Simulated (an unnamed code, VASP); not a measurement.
**Cross-check of AlCo between VASP and the unnamed code**

Wanted: the spread between two codes on one cell, functional and k mesh. The cell is taken from a series of runs on this material, whose earlier steps may have relaxed, scaled, displaced or heated it; both programs get it as it stands.

Program: the unnamed code. Level of theory: plane waves, with VASP 6.6.1 beside it; LDA. Results are calculated unless marked as measured.

**1. Set-up**

Symmetry: P4/mmm, No. 123, tetragonal system. Conventional cell: a = 2.775 Å, b = 2.775 Å, c = 2.849 Å, α = 90.00°, β = 90.00°, γ = 90.00°. Nearest to Al lie 8 Co at 2.43 Å. Co has 8 Al at 2.43 Å nearest. Farther neighbours are not listed.

Structure file:

```xyz
2
Lattice="2.7753 0.0000 0.0000 0.0000 2.7753 0.0000 0.0000 0.0000 2.8492" Properties=species:S:1:pos:R:3 pbc="T T T"
Al    0.0000    0.0000    0.0000
Co    1.3877    1.3877    1.4246
```

**2. VASP: zone-centre phonons, LDA**

Second derivatives magnify differences that forces hide, and they need a tight electronic threshold.

Lines of VASP's logs that name or quote its potential files are left out.

Contents of INCAR:

```
SYSTEM = AlCo
PREC = Accurate
ENCUT = 600
EDIFF = 1E-08
NELM = 120
ISMEAR = 1
SIGMA = 0.2
LREAL = .FALSE.
ALGO = Normal
GGA = CA
NBANDS = 12
LASPH = .TRUE.
LORBIT = 11
LWAVE = .FALSE.
LCHARG = .FALSE.
ISIF = 2
IBRION = 8
GGA_COMPAT = .FALSE.
KPAR = 2
```

Contents of POSCAR:

```
AlCo
1.0
    2.7753153759      0.0000000000      0.0000000000
    0.0000000000      2.7753153759      0.0000000000
    0.0000000000      0.0000000000      2.8492008955
Al Co
1 1
Direct
    0.0000000000      0.0000000000      0.0000000000
    0.5000000000      0.5000000000      0.5000000000
```

Contents of KPOINTS:

```
Automatic mesh
0
Gamma
16 16 16
0 0 0
```

Potentials, in the order of the species: Al and Co (LDA family, release 64).

Started as:

```bash
$ mpirun -np 2 vasp_std
```

Numbers of over 12 decimals in the logs are rounded to 6 here.

What it wrote:

```text
[banner, memory and clock lines left out]
running    2 mpi-ranks, on    1 nodes
 distrk:  each k-point on    1 cores,    2 groups
 distr:  one band on    1 cores,    1 groups

 POSCAR found type information on POSCAR AlCo
 POSCAR found :  2 types and       2 ions
 LDA part: xc-table for (Slater(with rela. corr.)+CA(PZ))
 , standard interpolation
 POSCAR, INCAR and KPOINTS ok, starting setup
 FFT: planning ... GRIDC
 FFT: planning ... GRID_SOFT
 FFT: planning ... GRID
 WAVECAR not read
 entering main loop
       N       E                     dE             d eps       ncg     rms          rms(c)
DAV:   1     0.387864564096E+02    0.38786E+02   -0.58911E+03  9860   0.121E+03
DAV:   2    -0.136169667205E+02   -0.52403E+02   -0.48429E+02  9944   0.193E+02
DAV:   3    -0.153364292778E+02   -0.17195E+01   -0.17047E+01 11764   0.413E+01
DAV:   4    -0.153616462826E+02   -0.25217E-01   -0.25207E-01 10872   0.447E+00
DAV:   5    -0.153624210130E+02   -0.77473E-03   -0.77471E-03 11856   0.867E-01    0.127E+01
DAV:   6    -0.176471661448E+02   -0.22847E+01   -0.56219E+01 10888   0.105E+02    0.165E+01
DAV:   7    -0.137583946724E+02    0.38888E+01   -0.26484E+01 10908   0.675E+01    0.199E+00
DAV:   8    -0.137179965395E+02    0.40398E-01   -0.18887E-01 10656   0.355E+00    0.112E+00
DAV:   9    -0.137037335777E+02    0.14263E-01   -0.20230E-02 13352   0.181E+00    0.300E-01
DAV:  10    -0.137032184995E+02    0.51508E-03   -0.41099E-04 10992   0.167E-01    0.137E-01
DAV:  11    -0.137032026194E+02    0.15880E-04   -0.15629E-05 12432   0.372E-02    0.891E-03
DAV:  12    -0.137032014608E+02    0.11586E-05   -0.13533E-06 11828   0.109E-02    0.619E-03
DAV:  13    -0.137032014290E+02    0.31788E-07   -0.10673E-07 11456   0.343E-03    0.193E-03
DAV:  14    -0.137032014263E+02    0.26973E-08   -0.69551E-09  6536   0.111E-03
   1 F= -.13703201E+02 E0= -.13703317E+02  d E =0.346358E-03
 Linear response reoptimize wavefunctions to high precision
DAV:   1    -0.137032014261E+02    0.19361E-09   -0.10817E-09  7700   0.327E-04
DAV:   2    -0.137032014262E+02   -0.19895E-10   -0.17706E-10  5508   0.167E-04
 Linear response DOF=           4
 Linear response progress:
  Degree of freedom:   1/  4
       N       E                     dE             d eps       ncg     rms          rms(c)
RMM:   1    -0.589990447207E-02   -0.58999E-02    0.59892E-04 38456   0.631E-01
RMM:   2    -0.557707565350E-02    0.32283E-03   -0.73285E-05 25680   0.224E-01    0.602E-02
RMM:   3    -0.555939602427E-02    0.17680E-04   -0.11107E-04 28270   0.833E-02    0.297E-02
RMM:   4    -0.562962063287E-02   -0.70225E-04   -0.45243E-05 28272   0.500E-02    0.573E-03
RMM:   5    -0.563420504826E-02   -0.45844E-05   -0.33812E-06 29137   0.124E-02    0.219E-03
RMM:   6    -0.563508023790E-02   -0.87519E-06   -0.17172E-07 27632   0.346E-03    0.101E-03
RMM:   7    -0.563517534922E-02   -0.95111E-07   -0.18685E-08 26479   0.191E-03    0.539E-04
RMM:   8    -0.563530031077E-02   -0.12496E-06   -0.51716E-09 31060   0.580E-04    0.275E-04
RMM:   9    -0.563543411151E-02   -0.13380E-06   -0.80406E-10 31432   0.172E-04    0.107E-05
RMM:  10    -0.563542754437E-02    0.65671E-08    0.13490E-11 31087   0.477E-05    0.187E-05
 first order change of Fermi-energy   0.38719E-04
 force on displaced ion       1 direction 1 :  -7.988   0.000   0.000
 Linear response progress:
  Degree of freedom:   2/  4
       N       E                     dE             d eps       ncg     rms          rms(c)
RMM:   1    -0.637763032820E-02   -0.63776E-02    0.29492E-03 21247   0.680E-01
RMM:   2    -0.605836929941E-02    0.31926E-03   -0.31117E-05 14097   0.256E-01    0.654E-02
RMM:   3    -0.603378027471E-02    0.24589E-04   -0.16103E-04 15709   0.986E-02    0.311E-02
RMM:   4    -0.610796996461E-02   -0.74190E-04   -0.52592E-05 15650   0.544E-02    0.632E-03
RMM:   5    -0.611349178331E-02   -0.55218E-05   -0.36651E-06 16070   0.136E-02    0.265E-03
RMM:   6    -0.611441803882E-02   -0.92626E-06   -0.22201E-07 14559   0.498E-03    0.159E-03
RMM:   7    -0.611455971934E-02   -0.14168E-06   -0.44435E-08 14304   0.289E-03    0.541E-04
RMM:   8    -0.611456536526E-02   -0.56459E-08   -0.93430E-09 17185   0.784E-04    0.314E-04
 first order change of Fermi-energy   0.10733E-05
 force on displaced ion       1 direction 3 :   0.000   0.000  -8.096
 Linear response progress:
  Degree of freedom:   3/  4
       N       E                     dE             d eps       ncg     rms          rms(c)
RMM:   1    -0.169120191853E+00   -0.16912E+00   -0.10436E-01 26054   0.262E+00
RMM:   2    -0.168945550182E+00    0.17464E-03   -0.28487E-03 26216   0.556E-01    0.163E-01
RMM:   3    -0.168873444328E+00    0.72106E-04   -0.19633E-04 27667   0.117E-01    0.977E-02
RMM:   4    -0.169212784026E+00   -0.33934E-03   -0.20092E-04 29340   0.106E-01    0.689E-03
RMM:   5    -0.169187818432E+00    0.24966E-04   -0.54173E-06 30108   0.236E-02    0.500E-03
RMM:   6    -0.169179227447E+00    0.85910E-05   -0.38120E-07 27163   0.721E-03    0.379E-03
RMM:   7    -0.169155925418E+00    0.23302E-04   -0.82633E-08 25921   0.395E-03    0.187E-04
RMM:   8    -0.169153950271E+00    0.19751E-05   -0.25477E-08 31709   0.113E-03    0.738E-05
RMM:   9    -0.169154104643E+00   -0.15437E-06   -0.21193E-09 31785   0.298E-04    0.373E-05
RMM:  10    -0.169154167162E+00   -0.62518E-07   -0.89141E-10 32577   0.997E-05    0.703E-06
RMM:  11    -0.169154170146E+00   -0.29843E-08   -0.78213E-10 32638   0.436E-05    0.365E-06
 first order change of Fermi-energy   0.12802E-02
 force on displaced ion       2 direction 1 :  -7.998   0.000   0.000
 Linear response progress:
  Degree of freedom:   4/  4
       N       E                     dE             d eps       ncg     rms          rms(c)
RMM:   1    -0.170363598095E+00   -0.17036E+00   -0.10669E-01 14506   0.261E+00
RMM:   2    -0.169896075083E+00    0.46752E-03   -0.28365E-03 14533   0.562E-01    0.163E-01
RMM:   3    -0.169866971316E+00    0.29104E-04   -0.20719E-04 15285   0.117E-01    0.967E-02
RMM:   4    -0.170244914766E+00   -0.37794E-03   -0.17666E-04 16282   0.981E-02    0.805E-03
RMM:   5    -0.170226453094E+00    0.18462E-04   -0.62337E-06 16473   0.260E-02    0.670E-03
RMM:   6    -0.170219543103E+00    0.69100E-05   -0.83996E-07 14422   0.116E-02    0.353E-03
RMM:   7    -0.170197898702E+00    0.21644E-04   -0.20858E-07 16927   0.362E-03    0.440E-04
RMM:   8    -0.170195165110E+00    0.27336E-05   -0.85356E-09 17185   0.995E-04    0.130E-04
RMM:   9    -0.170194704641E+00    0.46047E-06   -0.35007E-09 17648   0.286E-04    0.337E-05
RMM:  10    -0.170194642755E+00    0.61886E-07   -0.10532E-09 17559   0.101E-04    0.171E-05
RMM:  11    -0.170194621752E+00    0.21003E-07   -0.11728E-09 16459   0.553E-05    0.141E-06
RMM:  12    -0.170194628813E+00   -0.70607E-08   -0.11378E-09 18166   0.309E-05    0.103E-06
 first order change of Fermi-energy   0.37498E-02
 force on displaced ion       2 direction 3 :   0.000   0.000  -8.105
 Linear response finished
```

Hardware: 2 MPI ranks of AMD EPYC 7R43 (Zen 3), shared host.

OUTCAR, selected parts (step 2):

```text
ion  position               nearest neighbor table
   1  0.000  0.000  0.000-   2 2.43   2 2.43   2 2.43   2 2.43   2 2.43   2 2.43   2 2.43   2 2.43

  LATTYP: Found a simple tetragonal cell.
 ALAT       =     2.7753153759
 C/A-ratio  =     1.0266223869

 Subroutine GETGRP returns: Found 16 space group operations
 (whereof 16 operations were pure point group operations)

The static configuration has the point symmetry D_4h.

 Found    405 irreducible k-points:

   k-points           NKPTS =    405   k-points in BZ     NKDIM =    405   number of bands    NBANDS=     12

   dimension x,y,z NGX =    24 NGY =   24 NGZ =   24
   dimension x,y,z NGXF=    48 NGYF=   48 NGZF=   48

   ENCUT  =  600.0 eV  44.10 Ry    6.64 a.u.   5.54  5.54  5.69*2*pi/ulx,y,z

   NELECT =      12.0000    total number of electrons

 k-points in reciprocal lattice and weights: Automatic mesh
   0.00000000  0.00000000  0.00000000       0.000
   0.06250000  0.00000000  0.00000000       0.001
   0.12500000  0.00000000  0.00000000       0.001
   0.18750000  0.00000000  0.00000000       0.001
   0.25000000  0.00000000  0.00000000       0.001
   0.31250000  0.00000000  0.00000000       0.001
   0.37500000  0.00000000  0.00000000       0.001
   0.43750000  0.00000000  0.00000000       0.001
   0.50000000  0.00000000  0.00000000       0.000
[...]
0.50000000  0.43750000  0.50000000       0.001
   0.50000000  0.50000000  0.50000000       0.000

 average (electrostatic) potential at core
       1 -66.7357       2 -77.0408

  Total        0.0438578      0.0438578     -0.4757150      0.0000000      0.0000000      0.0000000
  in kB        3.2019130      3.2019130    -34.7303896      0.0000000      0.0000000      0.0000000
  external PRESSURE =      -9.4421879 kB  Pullay stress =       0.0000000 kB

  energy-cutoff  :      600.00
  volume of cell :       21.95
      direct lattice vectors                 reciprocal lattice vectors
     2.775315376  0.000000000  0.000000000     0.360319410  0.000000000  0.000000000
     0.000000000  2.775315376  0.000000000     0.000000000  0.360319410  0.000000000
     0.000000000  0.000000000  2.849200896     0.000000000  0.000000000  0.350975602

 POSITION                                       TOTAL-FORCE (eV/Angst)
 -----------------------------------------------------------------------------------
      0.00000      0.00000      0.00000         0.000000      0.000000      0.000000
      1.38766      1.38766      1.42460         0.000000      0.000000      0.000000
 -----------------------------------------------------------------------------------
    total drift:                                0.000000      0.000000     -0.000000

 Eigenvectors and eigenvalues of the dynamical matrix
 ----------------------------------------------------

   1 f  =   10.341542 THz    64.977822 2PiTHz  344.956695 cm-1    42.769160 meV
             X         Y         Z           dx          dy          dz
      0.000000  0.000000  0.000000     0.000000   -0.000000   -0.828074
      1.387658  1.387658  1.424600     0.000000    0.000000    0.560619

   2 f  =   10.272401 THz    64.543400 2PiTHz  342.650421 cm-1    42.483219 meV
             X         Y         Z           dx          dy          dz
      0.000000  0.000000  0.000000    -0.000000   -0.828048    0.000000
      1.387658  1.387658  1.424600     0.000000    0.560658   -0.000000

   3 f  =   10.272401 THz    64.543400 2PiTHz  342.650421 cm-1    42.483219 meV
             X         Y         Z           dx          dy          dz
      0.000000  0.000000  0.000000     0.828048   -0.000000    0.000000
      1.387658  1.387658  1.424600    -0.560658    0.000000   -0.000000

   4 f/i=    0.002756 THz     0.017317 2PiTHz    0.091934 cm-1     0.011398 meV
             X         Y         Z           dx          dy          dz
      0.000000  0.000000  0.000000     0.000000   -0.000000    0.560619
      1.387658  1.387658  1.424600     0.000000   -0.000000    0.828074

   5 f/i=    0.003211 THz     0.020178 2PiTHz    0.107119 cm-1     0.013281 meV
             X         Y         Z           dx          dy          dz
      0.000000  0.000000  0.000000    -0.355047    0.433911    0.000000
      1.387658  1.387658  1.424600    -0.524376    0.640853    0.000000

   6 f/i=    0.003211 THz     0.020178 2PiTHz    0.107119 cm-1     0.013281 meV
             X         Y         Z           dx          dy          dz
      0.000000  0.000000  0.000000    -0.433911   -0.355047   -0.000000
      1.387658  1.387658  1.424600    -0.640853   -0.524376   -0.000000

 ELASTIC MODULI CONTR FROM IONIC RELAXATION (kBar)
 Direction    XX          YY          ZZ          XY          YZ          ZX
 --------------------------------------------------------------------------------
 XX           0.0000      0.0000      0.0000      0.0000      0.0000      0.0000
 YY           0.0000      0.0000      0.0000      0.0000      0.0000      0.0000
 ZZ           0.0000      0.0000      0.0000      0.0000      0.0000      0.0000
 XY           0.0000      0.0000      0.0000      0.0000      0.0000      0.0000
 YZ           0.0000      0.0000      0.0000      0.0000      0.0000      0.0000
 ZX           0.0000      0.0000      0.0000      0.0000      0.0000      0.0000
 --------------------------------------------------------------------------------
```

This run has no spin polarisation, so a moment on Co, if there is one, isn't seen.

(Continued in part 2 of 2.)

[Lines on the potential files, build, host, timing and source positions are cut from VASP's logs without a mark.]

[Logs are printed without paths, hosts, clocks, repeated set-up lines and the standing remarks that a program may print on its own settings, such as how far it seeks lower states.]

[Hosts, paths, dates, database ids (printed as entryN), source tags and the programs' standing remarks are cut or masked in the printed files.]

[VASP runs that did not converge can be left out without a line of their own.]
